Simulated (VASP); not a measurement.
# ZrAu (P4/mmm) in VASP: a series of runs, part 2 of 2

VASP 6.6.1. The steps go on from the part before.

## 3. Single point, PBEsol

This run uses another cell than the first one, of 18.70 Å³/atom.

INCAR reads:

```
SYSTEM = ZrAu
PREC = Accurate
ENCUT = 520
EDIFF = 1E-6
ISMEAR = 1
SIGMA = 0.1
LREAL = .False.
LASPH = .True.
NELM = 100
ALGO = Normal
ISIF = 2
LWAVE = .False.
LCHARG = .False.
GGA = PS
NBANDS = 18
```

KPOINTS reads:

```
Automatic mesh
0
Gamma
  9 9 7
  0 0 0
```

POSCAR reads:

```
ZrAu
1.0
    3.0472572574      0.0000000000      0.0000000000
    0.0000000000      3.0472572574      0.0000000000
    0.0000000000      0.0000000000      4.0277650405
Zr Au
1 1
Direct
    0.0000000000      0.0000000000      0.0000000000
    0.5000000000      0.5000000000      0.5000000000
```

Potentials or basis: VASP PAW PBE potentials, release 64 (Zr_sv, Au).

Command:

```console
cat potpaw_PBE.64/Zr_sv/POTCAR potpaw_PBE.64/Au/POTCAR > POTCAR
mpirun -np 1 vasp_std > vasp.out
```

OUTCAR:

```text
SYSTEM = ZrAu
   PREC = Accurate
   ENCUT = 520
   EDIFF = 1E-6
   ISMEAR = 1
   LREAL = .False.
   LASPH = .True.
   NELM = 100
   ISIF = 2
   GGA = PS

 ion  position               nearest neighbor table
   1  0.000  0.000  0.000-   2 2.95   2 2.95   2 2.95   2 2.95   2 2.95   2 2.95   2 2.95   2 2.95

   2  0.500  0.500  0.500-   1 2.95   1 2.95   1 2.95   1 2.95   1 2.95   1 2.95   1 2.95   1 2.95

  LATTYP: Found a simple tetragonal cell.
 ALAT       =     3.0472572574
 C/A-ratio  =     1.3217673141

  Lattice vectors:

 A1 = (   3.0472572574,   0.0000000000,   0.0000000000)
 A2 = (   0.0000000000,   3.0472572574,   0.0000000000)
 A3 = (   0.0000000000,   0.0000000000,   4.0277650405)

Analysis of symmetry for initial positions (statically):
=====================================================================
 Subroutine PRICEL returns:
 Original cell was already a primitive cell.

 Routine SETGRP: Setting up the symmetry group for a
 simple tetragonal supercell.

 Subroutine GETGRP returns: Found 16 space group operations
 (whereof 16 operations were pure point group operations)
 out of a pool of 16 trial point group operations.

The static configuration has the point symmetry D_4h.

Analysis of symmetry for dynamics (positions and initial velocities):
=====================================================================
 Subroutine PRICEL returns:
 Original cell was already a primitive cell.

 Routine SETGRP: Setting up the symmetry group for a
 simple tetragonal supercell.

 Subroutine GETGRP returns: Found 16 space group operations
 (whereof 16 operations were pure point group operations)
 out of a pool of 16 trial point group operations.

The dynamic configuration has the point symmetry D_4h.

 Subroutine INISYM returns: Found 16 space group operations
 (whereof 16 operations are pure point group operations),
 and found     1 'primitive' translations

----------------------------------------------------------------------------------------

                                     Primitive cell

  volume of cell :      37.4009

  direct lattice vectors                    reciprocal lattice vectors
     3.047257257  0.000000000  0.000000000     0.328163957  0.000000000  0.000000000
     0.000000000  3.047257257  0.000000000     0.000000000  0.328163957  0.000000000
     0.000000000  0.000000000  4.027765041     0.000000000  0.000000000  0.248276647

  length of vectors
     3.047257257  3.047257257  4.027765041     0.328163957  0.328163957  0.248276647

  position of ions in fractional coordinates (direct lattice)
     0.000000000  0.000000000  0.000000000
     0.500000000  0.500000000  0.500000000

  ion indices of the primitive-cell ions
   primitive index   ion index
                 1           1
                 2           2

----------------------------------------------------------------------------------------

 KPOINTS: Automatic mesh

Automatic generation of k-mesh.
 Grid dimensions read from file:
 generate k-points for:    9    9    7

 Generating k-lattice:

  Cartesian coordinates                     Fractional coordinates (reciprocal lattice)
     0.036462662  0.000000000  0.000000000     0.111111111  0.000000000  0.000000000
     0.000000000  0.036462662  0.000000000     0.000000000  0.111111111  0.000000000
     0.000000000  0.000000000  0.035468092     0.000000000  0.000000000  0.142857143

  Length of vectors
     0.036462662  0.036462662  0.035468092

  Shift w.r.t. Gamma in fractional coordinates (k-lattice)
     0.000000000  0.000000000  0.000000000

 Subroutine IBZKPT returns following result:
 ===========================================

 Found     60 irreducible k-points:

 Following reciprocal coordinates:
            Coordinates               Weight
  0.000000  0.000000  0.000000      1.000000
  0.111111  0.000000  0.000000      4.000000
  0.222222  0.000000  0.000000      4.000000
  0.333333  0.000000  0.000000      4.000000
  0.444444  0.000000  0.000000      4.000000
  0.111111  0.111111  0.000000      4.000000
[... 16 lines left out ...]
  0.333333  0.111111  0.142857     16.000000
  0.444444  0.111111  0.142857     16.000000
 [... further k-points ...]
   k-points           NKPTS =     60   k-points in BZ     NKDIM =     60   number of bands    NBANDS=     18
   number of dos      NEDOS =    301   number of ions     NIONS =      2
   total plane-waves  NPLWV =  17280
   dimension x,y,z NGX =    24 NGY =   24 NGZ =   30
   dimension x,y,z NGXF=    48 NGYF=   48 NGZF=   60
   ions per type =               1   1
   NGX,Y,Z   is equivalent  to a cutoff of  13.09, 13.09, 12.38 a.u.
   NGXF,Y,Z  is equivalent  to a cutoff of  26.19, 26.19, 24.76 a.u.
 SYSTEM =  ZrAu
   PREC   = accura    normal or accurate (medium, high low for compatibility)
   ISTART =      0    job   : 0-new  1-cont  2-samecut
   ICHARG =      2    charge: 1-file 2-atom 10-const
   ISPIN  =      1    spin polarized calculation?
   LNONCOLLINEAR =      F non collinear calculations
   LSORBIT =      F    spin-orbit coupling
   LASPH  =      T    aspherical Exc in radial PAW
   ENCUT  =  520.0 eV  38.22 Ry    6.18 a.u.   5.67  5.67  7.49*2*pi/ulx,y,z
   NELM   =    100;   NELMIN=  2; NELMDL= -5     # of ELM steps
   EDIFF  = 0.1E-05   stopping-criterion for ELM
   LREAL  =      F    real-space projection
   EDIFFG = 0.1E-04   stopping-criterion for IOM
   NSW    =      0    number of steps for IOM
   IBRION =     -1    ionic relax: 0-MD 1-quasi-New 2-CG
   NFREE  =      0    steps in history (QN), initial steepest desc. (CG)
   ISIF   =      2    stress and relaxation
   ISYM   =      2    0-nonsym 1-usesym 2-fastsym
   POTIM  = 0.5000    time-step for ionic-motion
   TEBEG  =    0.0;   TEEND  =   0.0 temperature during run
   PSTRESS=    0.0 pullay stress
   NELECT =      23.0000    total number of electrons
   NUPDOWN=      -1.0000    fix difference up-down
   EMIN   =  10.00;   EMAX   =-10.00  energy-range for DOS
   EFERMI =   0.00;   METHOD = LEGACY
   ISMEAR =     1;   SIGMA  =   0.10  broadening in eV -4-tet -1-fermi 0-gaus
   EFERMI_NEDOS =   21; number of points for ismear=-14 and -15
   IALGO  =     38    algorithm
   IMIX   =      4    mixing-type and parameters
     AMIX     =   0.40;   BMIX     =  1.00
     AMIX_MAG =   1.60;   BMIX_MAG =  1.00
  volume/ion in A,a.u.               =      18.70       126.20
  Fermi-wavevector in a.u.,A,eV,Ry     =   1.392163  2.630806 26.369682  1.938117
  Thomas-Fermi vector in A             =   2.515932
   LORBIT       =      0    0 simple, 1 ext, 2 COOP (PROOUT), +10 PAW based schemes
   GGA     = PS    functional components
   LHFCALC =     F    Hartree Fock is set to
   AEXX    =    0.0000 exact exchange contribution
   IVDW    =     0    specifies the selected vdW correction
   LEPSILON=     F    determine dielectric tensor
   LRPA    =     F    only Hartree local field effects (RPA)
 non-spin polarized calculation
 Methfessel and Paxton  Order N= 1 SIGMA  =   0.10
  energy-cutoff  :      520.00
  volume of cell :       37.40
 maximum number of plane-waves:      1021
 NGX is ok and might be reduce to    24
   NGX = 11   NGY = 11   NGZ = 15

 number of electron      23.0000002 magnetization

 Free energy of the ion-electron system (eV)
  ---------------------------------------------------
  ext. energy  EPLUGINS =         0.00000000
  ---------------------------------------------------
  free energy    TOTEN  =       -14.09001474 eV

  energy without entropy =      -14.08966117  energy(sigma->0) =      -14.08989689

 E-fermi :  10.1401     XC(G=0): -12.3230

 val. band max:       10.1373325475   @ k =   0.2222   0.1111   0.4286
 cond. band min:      10.1671671091   @ k =   0.2222   0.0000   0.1429
 fundamental gap:      0.0298345616
 Fermi energy:        10.1401363485

 k-point     1 :       0.0000    0.0000    0.0000
  band No.  band energies     occupation
      1     -38.6371      2.00000
      2     -16.7714      2.00000
      3     -16.2681      2.00000
      4     -16.2681      2.00000
      5       1.7283      2.00000
      6       3.8565      2.00000
[... 10 lines left out ...]
     17      19.3191      0.00000
     18      19.3191      0.00000

 k-point     2 :       0.1111    0.0000    0.0000
  band No.  band energies     occupation
      1     -38.6270      2.00000
      2     -16.7618      2.00000
      3     -16.3724      2.00000
      4     -16.2597      2.00000
      5       2.0048      2.00000
      6       3.9488      2.00000
[... 10 lines left out ...]
     17      17.9011      0.00000
     18      20.1057      0.00000
[... 442 lines left out ...]
 k-point    24 :       0.4444    0.1111    0.1429
  band No.  band energies     occupation
      1     -38.5423      2.00000
      2     -17.0660      2.00000
      3     -16.6877      2.00000
      4     -16.2928      2.00000
      5       4.2197      2.00000
      6       4.5920      2.00000
[... 10 lines left out ...]
     17      18.5516      0.00000
     18      21.2412      0.00000

 [... further k-points ...]
[... 5 lines left out ...]
  --------------------------------------------------------------------------------------
  -------------------------------------------------------------------------------------
  Total        0.4281767      0.4281767      0.4189366      0.0000000      0.0000000      0.0000000
  in kB       18.3421904     18.3421904     17.9463666      0.0000000      0.0000000      0.0000000
  external PRESSURE =      18.2102491 kB  Pullay stress =       0.0000000 kB

 VOLUME and BASIS-vectors are now :
 -----------------------------------------------------------------------------
  energy-cutoff  :      520.00
  volume of cell :       37.40
      direct lattice vectors                 reciprocal lattice vectors
     3.047257257  0.000000000  0.000000000     0.328163957  0.000000000  0.000000000
     0.000000000  3.047257257  0.000000000     0.000000000  0.328163957  0.000000000
     0.000000000  0.000000000  4.027765041     0.000000000  0.000000000  0.248276647

 POSITION                                       TOTAL-FORCE (eV/Angst)
 -----------------------------------------------------------------------------------
      0.00000      0.00000      0.00000         0.000000      0.000000      0.000000
      1.52363      1.52363      2.01388         0.000000      0.000000      0.000000
 -----------------------------------------------------------------------------------
    total drift:                                0.000000      0.000000     -0.000000

  FREE ENERGIE OF THE ION-ELECTRON SYSTEM (eV)
  ---------------------------------------------------
  free  energy   TOTEN  =       -14.0900147449 eV

  energy  without entropy=      -14.0896611682  energy(sigma->0) =      -14.08989689
```

Run time: 11 s. Hardware: 1 thread of Intel Xeon 6975P-C (Granite Rapids), shared host; peak memory 0.18 GiB.

Results:

```yaml
Free_energy: -14.0900 eV
Pressure: 1.8 GPa
Band_gap_on_the_k_mesh: zero (an odd number of electrons rules out a gap without spin polarisation)
```

Caveat: the PAW data sets were made with another functional, which shifts forces and pressure a little; spin-orbit coupling is left out, which moves the levels of the heavy elements.

## 4. Single point, PBEsol

This run uses another cell than the first one, of 19.21 Å³/atom.

INCAR reads:

```
PREC = Accurate
ENCUT = 520
EDIFF = 1E-6
ISMEAR = 1
SIGMA = 0.1
LREAL = F
LASPH = T
NELM = 100
ALGO = Normal
ISIF = 2
LWAVE = F
LCHARG = T
GGA = PS
LELF = T
LVHAR = T
NBANDS = 18
```

KPOINTS reads:

```
Automatic mesh
0
Gamma
  9 9 7
```

POSCAR reads:

```
ZrAu
1.0
    3.0776850163      0.0000000000      0.0000000000
    0.0000000000      3.0776850163      0.0000000000
    0.0000000000      0.0000000000      4.0553946293
Zr Au
1 1
Direct
    0.0000000000      0.0000000000      0.0000000000
    0.5000000000      0.5000000000      0.5000000000
```

Command:

```console
cat potpaw_PBE.64/Zr_sv/POTCAR potpaw_PBE.64/Au/POTCAR > POTCAR
mpirun -np 1 vasp_std > vasp.out
```

Wall time 18 s (1 thread of Intel Xeon 8481C, shared host); peak memory 0.18 GiB.

The run converged. Its results:

* Free energy: -14.0895 eV
* Pressure: -2.1 GPa
* Band gap on the k mesh: zero (an odd number of electrons rules out a gap without spin polarisation)

Levels at points of the mesh, in eV from the Fermi level:
```
           k point  band 8  band 9  band 10  band 11  band 12  band 13  band 14  band 15  band 16  band 17
(0.00, 0.00, 0.00)   -4.42   -4.42    -3.63    -0.63     0.40     2.72     3.94     3.94     4.64     8.98
```

Caveat: the PAW data sets were made with another functional, which shifts forces and pressure a little; spin-orbit coupling is left out, which moves the levels of the heavy elements.

## 5. Summary

```tsv
cell	gap on the mesh (eV)	pressure (GPa)
a = 3.062, b = 3.062, c = 4.042 Å, 2 atoms	none	-0.1
a = 3.047, b = 3.047, c = 4.028 Å, 2 atoms	none	1.8
a = 3.078, b = 3.078, c = 4.055 Å, 2 atoms	none	-2.1
```

Alike in all rows: task single point; level PBEsol; potentials or basis VASP PAW PBE potentials, release 64 (Zr_sv, Au); no spin polarisation; k mesh 9 × 9 × 7; cutoff (eV) 520; smearing methfessel-paxton 0.1 eV.

Caveats: the PAW data sets were made with another functional, which shifts forces and pressure a little; spin-orbit coupling is left out, which moves the levels of the heavy elements.

Absolute energies hang on the potentials; compare differences alone.

The gap in the log of VASP goes by the Fermi energy; the results here count the filled bands.